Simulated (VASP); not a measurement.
# Sound and unsound inputs on NbP, part 3 of 4

Which changes to a sound input spoil a run on NbP, which are harmless, and which give a warning? All runs use PBEsol. The start is a computed cell from the Materials Project.

VASP 6.6.1; PBEsol; plane waves and PAW (Nb_sv, P).

So far. Step 2 (Reference run): The pressure is -6.76 GPa and the largest force 0.019 eV/Å, so the cell is not at a minimum at these settings. Step 5 (A single point (PBEsol), changed input, try 3): Against the reference run the energy at zero smearing moves by -3.92 meV an atom and the pressure by -0.09 GPa.

## Step 7: Relaxing cell and atoms (PBEsol), changed input

This run is made with a changed input; what comes of it follows.

INCAR

```
SYSTEM = NbP
PREC = Accurate
ENCUT = 400
EDIFF = 1E-06
NELM = 77
ISMEAR = -1
SIGMA = 0.05
LREAL = .FALSE.
ALGO = Normal
GGA = PS
NBANDS = 24
LASPH = .TRUE.
LORBIT = 11
LWAVE = .FALSE.
LCHARG = .FALSE.
KPAR = 4
IBRION = 3
NSW = 30
ISIF = 3
EDIFFG = -0.01
POTIM = 3
```

POSCAR

```
NbP
1.0
   -1.6749232544      1.6749232544      5.7401081759
    1.6749232544     -1.6749232544      5.7401081759
    1.6749232544      1.6749232544     -5.7401081759
Nb P
2 2
Direct
    0.7498808000      0.7498808000      0.0000000000
    0.4998808000      0.9998808000      0.5000000000
    0.3327477700      0.3327477700      0.0000000000
    0.0827477800      0.5827477800      0.5000000000
```

KPOINTS

```
Automatic mesh
0
Gamma
8 8 8
0 0 0
```

The projector-augmented-wave data sets are Nb_sv and P (PBE family, release 64).

On the command line:

```bash
$ mpirun -np 4 vasp_std
```

Log:

```text
[... set-up lines as in an earlier step ...]
 entering main loop
       N       E                     dE             d eps       ncg     rms          rms(c)
[... 4 cycles as in an earlier step ...]
DAV:   5    -0.402274133991E+02   -0.47911E-01   -0.47901E-01  4784   0.387E+00    0.132E+01
DAV:   6    -0.378051825743E+02    0.24222E+01   -0.10783E+01  4248   0.207E+01    0.470E+00
DAV:   7    -0.377948401433E+02    0.10342E-01   -0.63839E-01  4624   0.421E+00    0.288E+00
DAV:   8    -0.377819038660E+02    0.12936E-01   -0.70042E-02  4056   0.168E+00    0.440E-01
DAV:   9    -0.377819679702E+02   -0.64104E-04   -0.89293E-03  4944   0.558E-01    0.296E-01
DAV:  10    -0.377821102814E+02   -0.14231E-03   -0.16319E-03  3696   0.394E-01    0.595E-02
DAV:  11    -0.377820818659E+02    0.28416E-04   -0.12412E-04  3856   0.908E-02    0.221E-02
DAV:  12    -0.377820804156E+02    0.14502E-05   -0.79262E-06  4224   0.256E-02    0.531E-03
DAV:  13    -0.377820799955E+02    0.42013E-06   -0.31992E-07  2816   0.558E-03
   1 F= -.37782080E+02 E0= -.37778251E+02  d E =-.377821E+02
 summed vel is now  1.203706215242022E-035  1.203706215242022E-035
 -5.204170427930421E-018
quench:  g(F)=  0.406E-03 g(S)=  0.160E+01 dE (1.order)=-0.321E+01
[...]
N       E                     dE             d eps       ncg     rms          rms(c)
DAV:   1    -0.303531121332E+03   -0.26575E+03   -0.20227E+04  2848   0.156E+03    0.971E+02
DAV:   2     0.315524340363E+02    0.33508E+03   -0.79687E+02  4224   0.396E+02    0.185E+02
DAV:   3     0.159557985124E+03    0.12801E+03   -0.25661E+02  4288   0.223E+02    0.195E+02
DAV:   4     0.162567091775E+03    0.30091E+01   -0.19626E+01  4264   0.361E+01    0.147E+02
[...]
DAV:  12     0.165754055302E+03    0.15419E-03   -0.24714E-04  4472   0.115E-01    0.496E-02
DAV:  13     0.165754055789E+03    0.48649E-06   -0.43012E-05  4312   0.796E-02    0.156E-02
DAV:  14     0.165754055666E+03   -0.12219E-06   -0.78719E-07  2936   0.784E-03
   2 F= 0.16575406E+03 E0= 0.16575712E+03  d E =0.203536E+03
quench:  g(F)=  0.462E+01 g(S)=  0.325E+05 dE (1.order)=-0.645E+05
[...]
N       E                     dE             d eps       ncg     rms          rms(c)
DAV:   1    -0.108407993390E+04   -0.12498E+04   -0.31256E+03  4128   0.309E+01    0.210E+02
DAV:   2     0.186648696593E+04    0.29506E+04   -0.57014E+01  3464   0.154E+01    0.120E+02
DAV:   3     0.261367425111E+04    0.74719E+03   -0.48568E+02  5488   0.358E+00BRMIX: very serious problems
 the old and the new charge density differ
 old charge density:    35.99998 new   35.99663
BRMIX: very serious problems
 the old and the new charge density differ
 old charge density:    35.99998 new   35.99663
BRMIX: very serious problems
 the old and the new charge density differ
 old charge density:    35.99998 new   35.99663
BRMIX: very serious problems
[...]
|                                                                             |
|           W    W    AA    RRRRR   N    N  II  N    N   GGGG   !!!           |
|           W    W   A  A   R    R  NN   N  II  NN   N  G    G  !!!           |
|           W    W  A    A  R    R  N N  N  II  N N  N  G       !!!           |
|           W WW W  AAAAAA  RRRRR   N  N N  II  N  N N  G  GGG   !            |
|           WW  WW  A    A  R   R   N   NN  II  N   NN  G    G                |
|           W    W  A    A  R    R  N    N  II  N    N   GGGG   !!!           |
|                                                                             |
|     Your highest band is occupied at some k-points! Unless you are          |
|     performing a calculation for an insulator or semiconductor, without     |
|     unoccupied bands, you have included TOO FEW BANDS!! Please increase     |
|     the parameter NBANDS in file INCAR to ensure that the highest band      |
|     is unoccupied at all k-points. It is always recommended to include      |
|     a few unoccupied bands to accelerate the convergence of                 |
|     molecular-dynamics runs (even for insulators or semiconductors),        |
|     since the presence of unoccupied bands improves wavefunction            |
|     prediction and helps to suppress 'band-crossings'.                      |
|                                                                             |
 -----------------------------------------------------------------------------

   3 F= 0.30938395E+04 E0= 0.30941704E+04  d E =0.292809E+04
quench:  g(F)=  0.781E+00 g(S)=  0.309E+04 dE (1.order)=-0.309E+04
[...]
-----------------------------------------------------------------------------
|                                                                             |
|     EEEEEEE  RRRRRR   RRRRRR   OOOOOOO  RRRRRR      ###     ###     ###     |
|     E        R     R  R     R  O     O  R     R     ###     ###     ###     |
|     E        R     R  R     R  O     O  R     R     ###     ###     ###     |
|     EEEEE    RRRRRR   RRRRRR   O     O  RRRRRR       #       #       #      |
|     E        R   R    R   R    O     O  R   R                               |
|     E        R    R   R    R   O     O  R    R      ###     ###     ###     |
|     EEEEEEE  R     R  R     R  OOOOOOO  R     R     ###     ###     ###     |
|                                                                             |
|     Orbital orthonormalization failed in the inversion of matrix            |
|     LAPACK: Routine ZPOTRF failed! kpoint: 1 spin: 1                        |
|                                                                             |
|     Possible solutions for this issue are:                                  |
|     - Please check whether the atoms are too close to each other.           |
|     - Decreasing POTIM might help during relaxations or MDs.                |
|     - Deleting CHGCAR or WAVECAR if incompatible with the structure.        |
|     - Try calculating without symmetrizing (ISYM = 0 or ISYM = -1).         |
|     - As last resort: using a different PAW for some of the atoms.          |
|                                                                             |
|       ---->  I REFUSE TO CONTINUE WITH THIS SICK JOB ... BYE!!! <----       |
|                                                                             |
 -----------------------------------------------------------------------------

1
1
1
1
```

The job ended after 3.6 min (4 MPI ranks of Intel Xeon Platinum 8488C (Sapphire Rapids), shared host).

The run ended with an error.

VASP's message: “Orbital orthonormalization failed in the inversion of matrix LAPACK: Routine ZPOTRF failed! kpoint: 1 spin: 1”. No number of this run is used.

The fault in the input: ionic step far too long (POTIM = 3.0 and IBRION = 3). Lower POTIM, or use IBRION = 2.

## Step 8: Self-consistent run (PBEsol), changed input

A single point gives energy, forces and stress at these settings. Some settings are moved from the usual, to see what they do.

INCAR

```
SYSTEM = NbP
PREC = Accurate
ENCUT = 700
EDIFF = 1E-06
NELM = 100
ISMEAR = -1
SIGMA = 0.05
LREAL = Auto
ALGO = Normal
GGA = PS
NBANDS = 24
LASPH = .TRUE.
LORBIT = 11
LWAVE = .FALSE.
LCHARG = .FALSE.
KPAR = 4
ISIF = 2
```

POSCAR is that of step 7.

KPOINTS

```
Automatic mesh
0
Gamma
5 5 5
0 0 0
```

On the command line:

```bash
$ mpirun -np 4 vasp_std
```

Log:

```text
[banner, memory and clock lines left out]
running    4 mpi-ranks, on    1 nodes
 distrk:  each k-point on    1 cores,    4 groups
 distr:  one band on    1 cores,    1 groups

 POSCAR found type information on POSCAR NbP
 POSCAR found :  2 types and       4 ions
|                                                                             |
|               ----> ADVICE to this user running VASP <----                  |
|                                                                             |
|     You have a (more or less) 'small supercell' and for smaller cells       |
|     it is recommended to use the reciprocal-space projection scheme!        |
|     The real-space optimization is not efficient for small cells and it     |
|     is also less accurate ...                                               |
|     Therefore, set LREAL=.FALSE. in the INCAR file.                         |
|                                                                             |

 [... a notice as in an earlier step ...]

 LDA part: xc-table for (Slater+PW92), standard interpolation
 POSCAR, INCAR and KPOINTS ok, starting setup
 FFT: planning ... GRIDC
 FFT: planning ... GRID_SOFT
 FFT: planning ... GRID
 WAVECAR not read
 entering main loop
       N       E                     dE             d eps       ncg     rms          rms(c)
DAV:   1     0.429779012689E+03    0.42978E+03   -0.22623E+04   864   0.187E+03
DAV:   2     0.147901653284E+01   -0.42830E+03   -0.41827E+03   928   0.613E+02
DAV:   3    -0.373402048263E+02   -0.38819E+02   -0.37848E+02  1528   0.135E+02
DAV:   4    -0.400824271685E+02   -0.27422E+01   -0.27297E+01  1360   0.306E+01
DAV:   5    -0.401911650051E+02   -0.10874E+00   -0.10868E+00  1472   0.624E+00    0.128E+01
DAV:   6    -0.377507463980E+02    0.24404E+01   -0.10714E+01  1304   0.221E+01    0.467E+00
DAV:   7    -0.377487492492E+02    0.19971E-02   -0.72528E-01  1432   0.478E+00    0.280E+00
DAV:   8    -0.377372585549E+02    0.11491E-01   -0.68039E-02  1240   0.190E+00    0.500E-01
DAV:   9    -0.377377401924E+02   -0.48164E-03   -0.10687E-02  1520   0.717E-01    0.297E-01
DAV:  10    -0.377379738903E+02   -0.23370E-03   -0.16414E-03  1136   0.391E-01    0.415E-02
DAV:  11    -0.377379561996E+02    0.17691E-04   -0.11057E-04  1344   0.867E-02    0.189E-02
DAV:  12    -0.377379544075E+02    0.17921E-05   -0.75697E-06  1304   0.278E-02    0.449E-03
DAV:  13    -0.377379541076E+02    0.29987E-06   -0.40163E-07   856   0.590E-03
   1 F= -.37737954E+02 E0= -.37733148E+02  d E =-.961169E-02
```

It took 92 s on 4 MPI ranks; peak memory 1.6 GiB.

OUTCAR, selected parts (step 8):

```text
   k-points           NKPTS =     18   k-points in BZ     NKDIM =     18   number of bands    NBANDS=     24

   ENCUT  =  700.0 eV  51.45 Ry    7.17 a.u.  13.40 13.40 13.40*2*pi/ulx,y,z

   NELECT =      36.0000    total number of electrons

 E-fermi :  10.4939

 k-point     1 :       0.0000    0.0000    0.0000
  band No.  band energies     occupation
    ...
     14       8.2356      2.00000
     15       8.3025      2.00000
     16       8.7272      2.00000
     17       9.1109      2.00000
     18       9.1109      2.00000
     19      11.2816      0.00000
     20      12.0449      0.00000
     21      13.0989      0.00000
     22      13.6020      0.00000
     23      13.6020      0.00000
    ...

  Total       -2.6166963     -2.6166963     -2.3701557      0.0000000      0.0000000      0.0000000
  in kB      -65.0869621    -65.0869621    -58.9545822      0.0000000      0.0000000      0.0000000
  external PRESSURE =     -63.0428355 kB  Pullay stress =       0.0000000 kB

 POSITION                                       TOTAL-FORCE (eV/Angst)
 -----------------------------------------------------------------------------------
      0.00000      0.00000      8.60879         0.000000      0.000000     -0.006471
      1.67492      0.00000      5.73874         0.000000      0.000000     -0.006471
      0.00000      0.00000      3.82002        -0.000000     -0.000000      0.006471
      1.67492      0.00000      0.94996        -0.000000     -0.000000      0.006471
 -----------------------------------------------------------------------------------
    total drift:                                0.000000      0.000000      0.001352

  FREE ENERGIE OF THE ION-ELECTRON SYSTEM (eV)
  ---------------------------------------------------
  free  energy   TOTEN  =       -37.7379541076 eV

  energy  without entropy=      -37.7283424208  energy(sigma->0) =      -37.73314826

[... 4 parts as in an earlier step ...]

[... 11 further parts left out ...]
```

The run converged; its settings lie outside those of the reference runs, so its numbers are set aside.

Against the sound run on this cell (reference run) the energy at zero smearing moves by +11.3 meV an atom and the pressure by +0.45 GPa.

Settings moved from the usual: LREAL = Auto, k-mesh = 5×5×5 and ENCUT = 700.

The mesh holds 18 irreducible points against 59.

[end of part 3 of 4]

[Lines on the potential files, build, host, timing and source positions are cut from VASP's logs without a mark.]

[Logs are printed without paths, hosts, clocks, repeated set-up lines and the standing remarks that a program may print on its own settings, such as how far it seeks lower states.]

[Hosts, paths, dates, database ids (printed as entryN), source tags and the programs' standing remarks are cut or masked in the printed files.]

[A measured line is paired with the nearest computed mode of its activity, which favours agreement.]

[In band tables of VASP the shares of atoms and orbitals are scaled to a sum of 1 inside the atoms' spheres.]
